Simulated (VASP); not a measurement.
## Li3Mg: relaxation of cell and atoms with LDA

Li3Mg:

```
CELL_PARAMETERS angstrom
4.30344 0.00000 0.00000
0.00000 4.30344 0.00000
0.00000 0.00000 4.30344
ATOMIC_POSITIONS crystal
Li 0.50000 0.50000 0.00000
Li 0.50000 0.00000 0.50000
Li 0.00000 0.50000 0.50000
Mg 0.00000 0.00000 0.00000
```

```json
{
  "Program": "VASP 6.6.1",
  "Task": "relaxation of cell and atoms",
  "Functional": "LDA",
  "Potentials or basis": "VASP PAW LDA potentials, release 64 (Li_sv, Mg)",
  "Cutoff": "600 eV",
  "k mesh": "6 × 6 × 6",
  "Occupations": "fermi-dirac, width 0.1 eV",
  "Spin": "no spin polarisation",
  "Dipole correction": "no",
  "Further INCAR settings": "ALGO = Normal; EDIFF = 1e-06; IBRION = 2; EDIFFG = -0.01; NSW = 80; ISIF = 3"
}
```

```
Relaxed volume                         : 18.72 Å³/atom
Relaxed cell                           : a = 4.215 Å, b = 4.215 Å, c = 4.215 Å, α = 90.00°, β = 90.00°, γ = 90.00°
Space group after relaxing (to 0.05 Å) : Pm-3m (No. 221)
Energy gained by relaxing              : 4.9 meV/atom
Ionic steps                            : 3
Pressure after relaxing                : -0.1 GPa
```

The path:
```
step  energy change (eV)  largest force (eV/Å)  pressure (GPa)  volume (Å³)
   1              0.0000                0.0000           -1.19        79.70
   2             -0.0106                0.0000           -0.83        78.01
   3             -0.0195                0.0000           -0.05        74.88
```

Final structure:
```xyz
4
Lattice="4.2148 0.0000 0.0000 0.0000 4.2148 0.0000 0.0000 0.0000 4.2148" Properties=species:S:1:pos:R:3 pbc="T T T"
Li    2.1074    2.1074    0.0000
Li    2.1074    0.0000    2.1074
Li    0.0000    2.1074    2.1074
Mg    0.0000    0.0000    0.0000
```

Levels at points of the mesh, in eV from the Fermi level:
```tsv
k point	band 1	band 2	band 3	band 4	band 5	band 6	band 7	band 8	band 9
(0.00, 0.00, 0.00)	-45.36	-45.33	-45.33	-4.83	1.15	1.15	1.15	3.84	4.04
(0.50, 0.00, 0.00)	-45.35	-45.34	-45.33	-3.65	-2.43	3.15	3.15	3.16	3.16
(0.50, 0.50, 0.00)	-45.34	-45.34	-45.34	-2.37	-1.09	-1.09	-0.74	4.90	4.90
(0.50, 0.50, 0.50)	-45.34	-45.34	-45.34	-0.64	-0.64	-0.64	-0.10	0.17	2.66
```

Wall time 27 s on 1 thread of Intel(R) Xeon(R) Platinum 8259CL CPU @ 2.50GHz (Skylake/Cascade Lake) (shared host), peak memory 0.18 GiB.

Caveat: the cutoff is under 1.25 times the usual one of these potentials, so pressure, stress and relaxed cells hold a basis-set (Pulay) error.
